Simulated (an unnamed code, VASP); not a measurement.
# Cross-check of GeSe between VASP and the unnamed code, part 2 of 2

Aim: how closely do two programs agree when they are given the same cell, functional and k mesh? The structure shown is the start of the unnamed-code relaxation below; VASP solves that cell, so the two are compared at the walk's first step.

VASP 6.6.1 and the unnamed code.

So far: The starting structure; the unnamed code: relaxation, PBEsol with D3(BJ).

**3. VASP: single point, PBEsol with D3(BJ), start cell**

Level of this step: PBEsol with D3(BJ); plane waves and PAW (Ge_d, Se) (VASP).

The same cell, functional, mesh and smearing now go to VASP, with its own data sets.

Lines of VASP's logs that name or quote its potential files are left out.

Input file INCAR:

```
SYSTEM = GeSe
PREC = Accurate
ENCUT = 410
EDIFF = 1E-06
NELM = 120
ISMEAR = 0
SIGMA = 0.01
LREAL = .FALSE.
ALGO = Normal
GGA = PS
IVDW = 12
NBANDS = 49
LORBIT = 11
LWAVE = .FALSE.
LCHARG = .FALSE.
ISIF = 2
LASPH = .TRUE.
GGA_COMPAT = .FALSE.
KPAR = 2
```

Input file POSCAR:

```
GeSe
1.0
   10.4333580000      0.0000000000      0.0000000000
    0.0000000000      3.7970290000      0.0000000000
    0.0000000000      0.0000000000      4.1186720000
Ge Se
4 4
Direct
    0.1158467868      0.7500000000      0.9017631775
    0.6158467868      0.7500000000      0.5982365797
    0.3841532132      0.2500000000      0.4017631775
    0.8841532132      0.2500000000      0.0982365797
    0.8569704979      0.7500000000      0.5079908645
    0.3569704979      0.7500000000      0.9920088927
    0.6430295021      0.2500000000      0.0079908645
    0.1430295021      0.2500000000      0.4920088927
```

Input file KPOINTS:

```
Automatic mesh
0
Gamma
4 8 8
0 0 0
```

Potentials, in the order of the species: Ge_d and Se (PBE family, release 64).

Launch:

```sh
mpirun -np 2 vasp_std
```

Numbers of over 12 decimals in the logs are rounded to 6 here.

What it wrote:

```text
[banner, memory and clock lines left out]
running    2 mpi-ranks, on    1 nodes
 distrk:  each k-point on    1 cores,    2 groups
 distr:  one band on    1 cores,    1 groups

 POSCAR found type information on POSCAR GeSe
 POSCAR found :  2 types and       8 ions
|                                                                             |
|               ----> ADVICE to this user running VASP <----                  |
|                                                                             |
|     You enforced a specific xc type in the INCAR file but a different       |
|     [... a line on the potential file left out ...]
|     I HOPE YOU KNOW WHAT YOU ARE DOING!                                     |
|                                                                             |

 LDA part: xc-table for (Slater+PW92), standard interpolation
 POSCAR, INCAR and KPOINTS ok, starting setup
 FFT: planning ... GRIDC
 FFT: planning ... GRID_SOFT
 FFT: planning ... GRID
 WAVECAR not read
 entering main loop
       N       E                     dE             d eps       ncg     rms          rms(c)
DAV:   1     0.837439176762E+03    0.83744E+03   -0.31606E+04  9232   0.323E+03
DAV:   2     0.127774195538E+03   -0.70966E+03   -0.68022E+03  7366   0.880E+02
DAV:   3    -0.251412804450E+02   -0.15292E+03   -0.14633E+03  8491   0.213E+02
DAV:   4    -0.368099022319E+02   -0.11669E+02   -0.11453E+02  8846   0.655E+01
DAV:   5    -0.371597900581E+02   -0.34989E+00   -0.34882E+00  8492   0.119E+01    0.743E+00
DAV:   6    -0.368884887134E+02    0.27130E+00   -0.45345E-01 10255   0.447E+00    0.456E+00
DAV:   7    -0.368520016797E+02    0.36487E-01   -0.25405E-01  9790   0.228E+00    0.695E-01
DAV:   8    -0.368465633063E+02    0.54384E-02   -0.35292E-02  9688   0.152E+00    0.212E-01
DAV:   9    -0.368467465507E+02   -0.18324E-03   -0.33362E-03  8504   0.324E-01    0.703E-02
DAV:  10    -0.368467640035E+02   -0.17453E-04   -0.21849E-04  9024   0.819E-02    0.304E-02
DAV:  11    -0.368467702427E+02   -0.62391E-05   -0.20837E-05 10036   0.364E-02    0.673E-03
DAV:  12    -0.368467690971E+02    0.11455E-05   -0.48873E-06  7816   0.158E-02    0.268E-03
DAV:  13    -0.368467690095E+02    0.87606E-07   -0.63300E-07  4982   0.529E-03
   1 F= -.39520227E+02 E0= -.39520227E+02  d E =-.682451E-12
```

Hardware: 2 MPI ranks of Intel Xeon Platinum 8481C at 2.70GHz (Sapphire Rapids), shared host.

From OUTCAR (step 3):

```text
ion  position               nearest neighbor table
   1  0.116  0.750  0.902-   6 2.54   8 2.56   8 2.56
   2  0.616  0.750  0.598-   5 2.54   7 2.56   7 2.56
   3  0.384  0.250  0.402-   8 2.54   6 2.56   6 2.56
   4  0.884  0.250  0.098-   7 2.54   5 2.56   5 2.56
   5  0.857  0.750  0.508-   2 2.54   4 2.56   4 2.56
   6  0.357  0.750  0.992-   1 2.54   3 2.56   3 2.56
   7  0.643  0.250  0.008-   4 2.54   2 2.56   2 2.56
   8  0.143  0.250  0.492-   3 2.54   1 2.56   1 2.56

  LATTYP: Found a simple orthorhombic cell.
 ALAT       =     3.7970290000
 B/A-ratio  =     1.0847091239
 C/A-ratio  =     2.7477688477

 Subroutine GETGRP returns: Found  8 space group operations
 (whereof  2 operations were pure point group operations)

The static configuration has the point symmetry S_2 .
 The point group associated with its full space group is D_2h.

 Found     75 irreducible k-points:

   k-points           NKPTS =     75   k-points in BZ     NKDIM =     75   number of bands    NBANDS=     49

   dimension x,y,z NGX =    70 NGY =   28 NGZ =   28
   dimension x,y,z NGXF=   140 NGYF=   56 NGZF=   56

   ENCUT  =  410.0 eV  30.13 Ry    5.49 a.u.  17.23  6.27  6.80*2*pi/ulx,y,z

   NELECT =      80.0000    total number of electrons

 k-points in reciprocal lattice and weights: Automatic mesh
   0.00000000  0.00000000  0.00000000       0.004
   0.25000000  0.00000000  0.00000000       0.008
   0.50000000  0.00000000  0.00000000       0.004
   0.00000000  0.12500000  0.00000000       0.008
   0.25000000  0.12500000  0.00000000       0.016
   0.50000000  0.12500000  0.00000000       0.008
   0.00000000  0.25000000  0.00000000       0.008
   0.25000000  0.25000000  0.00000000       0.016
   0.50000000  0.25000000  0.00000000       0.008
[...]
0.25000000  0.50000000  0.50000000       0.008
   0.50000000  0.50000000  0.50000000       0.004

 average (electrostatic) potential at core
       1 -73.4909       2 -73.4909       3 -73.4909       4 -73.4909       5 -52.8288
       6 -52.8288       7 -52.8288       8 -52.8288

 E-fermi :   5.7238

 k-point     1 :       0.0000    0.0000    0.0000
  band No.  band energies     occupation
    ...
     36       3.5137      2.00000
     37       3.9487      2.00000
     38       4.2098      2.00000
     39       4.5825      2.00000
     40       5.1434      2.00000
     41       5.7693      0.00000
     42       8.2617      0.00000
     43       8.3133      0.00000
     44       8.3634      0.00000
     45       8.6517      0.00000
    ...

 k-point     2 :       0.2500    0.0000    0.0000
  band No.  band energies     occupation
    ...
     36       3.3349      2.00000
     37       3.4066      2.00000
     38       3.8228      2.00000
     39       4.7478      2.00000
     40       5.1303      2.00000
     41       6.7897      0.00000
     42       7.8802      0.00000
     43       7.9784      0.00000
     44       8.6713      0.00000
     45       9.0135      0.00000
    ...

 k-point     3 :       0.5000    0.0000    0.0000
  band No.  band energies     occupation
    ...
     36       3.0142      2.00000
     37       3.4966      2.00000
     38       3.4966      2.00000
     39       4.9949      2.00000
     40       4.9949      2.00000
     41       7.7498      0.00000
     42       7.7498      0.00000
     43       8.1691      0.00000
     44       8.1691      0.00000
     45       9.4048      0.00000
    ...

 Edisp (eV)   -2.67346

  Total       1.35573     1.38293     1.22466     0.00000     0.00000     0.00000
  in kB      13.31243    13.57955    12.02543     0.00000     0.00000     0.00000
  external pressure =       12.97 kB  Pullay stress =        0.00 kB

  energy-cutoff  :      410.00
  volume of cell :      163.16
      direct lattice vectors                 reciprocal lattice vectors
    10.433358000  0.000000000  0.000000000     0.095846419  0.000000000  0.000000000
     0.000000000  3.797029000  0.000000000     0.000000000  0.263363804  0.000000000
     0.000000000  0.000000000  4.118672000     0.000000000  0.000000000  0.242796707

 POSITION                                       TOTAL-FORCE (eV/Angst)
 -----------------------------------------------------------------------------------
      1.20867      2.84777      3.71407        -0.117114     -0.000000      0.090366
      6.42535      2.84777      2.46394        -0.117114      0.000000     -0.090366
      4.00801      0.94926      1.65473         0.117114      0.000000      0.090366
      9.22469      0.94926      0.40460         0.117114      0.000000     -0.090366
      8.94108      2.84777      2.09225         0.072266      0.000000      0.078025
      3.72440      2.84777      4.08576         0.072266      0.000000     -0.078025
      6.70896      0.94926      0.03291        -0.072266      0.000000      0.078025
      1.49228      0.94926      2.02642        -0.072266     -0.000000     -0.078025
 -----------------------------------------------------------------------------------
    total drift:                                0.000000      0.000000      0.000893

  FREE ENERGIE OF THE ION-ELECTRON SYSTEM (eV)
  ---------------------------------------------------
  free  energy   TOTEN  =       -39.5202269000 eV

  energy  without entropy=      -39.5202269000  energy(sigma->0) =      -39.52022690

 total charge
# of ion       s       p       d       tot
------------------------------------------
    1        1.305   0.837  10.042  12.184
    2        1.305   0.837  10.042  12.184
    3        1.305   0.837  10.042  12.184
    4        1.305   0.837  10.042  12.184
    5        1.478   2.319   0.045   3.842
    6        1.478   2.319   0.045   3.842
    7        1.478   2.319   0.045   3.842
    8        1.478   2.319   0.045   3.842
--------------------------------------------------
tot         11.133  12.625  40.346  64.105

[... 3 further parts left out ...]
```

The run ends at a pressure of 1.30 GPa, with forces up to 0.15 eV/Å.

**4. Side by side**

Known differences besides the potentials themselves: the data sets hold 120 valence electrons in the unnamed code (on its PAW soft_1 files) and 80 in VASP; the cutoff is 420 eV in the unnamed code and 410 eV in VASP; the unnamed code makes its cores anew for this functional, VASP keeps those of its PBE data sets. Total energies have different zeros and are not compared.

Forces (eV/Å; atoms numbered as in POSCAR):

```csv
atom,"unnamed code x, y, z","VASP x, y, z"
Ge1,"-0.100, 0.000, 0.079","-0.117, 0.000, 0.090"
Ge2,"-0.100, 0.000, -0.079","-0.117, 0.000, -0.090"
Ge3,"0.100, 0.000, 0.079","0.117, 0.000, 0.090"
Ge4,"0.100, 0.000, -0.079","0.117, 0.000, -0.090"
Se5,"0.063, 0.000, 0.068","0.072, 0.000, 0.078"
Se6,"0.063, 0.000, -0.068","0.072, 0.000, -0.078"
Se7,"-0.063, 0.000, 0.068","-0.072, 0.000, 0.078"
Se8,"-0.063, 0.000, -0.068","-0.072, 0.000, -0.078"
```

The forces differ by 10 meV/Å r.m.s., which is 13.7 % of the r.m.s. force of 0.074 eV/Å (both taken over all components).

**5. Summary of results**

| Item | Value |
| --- | --- |
| r.m.s. force difference (single point, PBEsol with D3(BJ), start cell) | 10 meV/Å |

The r.m.s. force difference is 10 meV/Å (single point, PBEsol with D3(BJ), start cell), within the 12 meV/Å picked in this series as the mark of a large difference. The data sets hold unlike numbers of valence electrons (120 in the unnamed code and 80 in VASP), so part of the differences may come from the potentials. How closely two codes agree says nothing of how well the functional describes the real material.

[Lines on the potential files, build, host, timing and source positions are cut from VASP's logs without a mark.]

[Logs are printed without paths, hosts, clocks, repeated set-up lines and the standing remarks that a program may print on its own settings, such as how far it seeks lower states.]

[Hosts, paths, dates, database ids (printed as entryN), source tags and the programs' standing remarks are cut or masked in the printed files.]

[VASP runs that did not converge can be left out without a line of their own.]
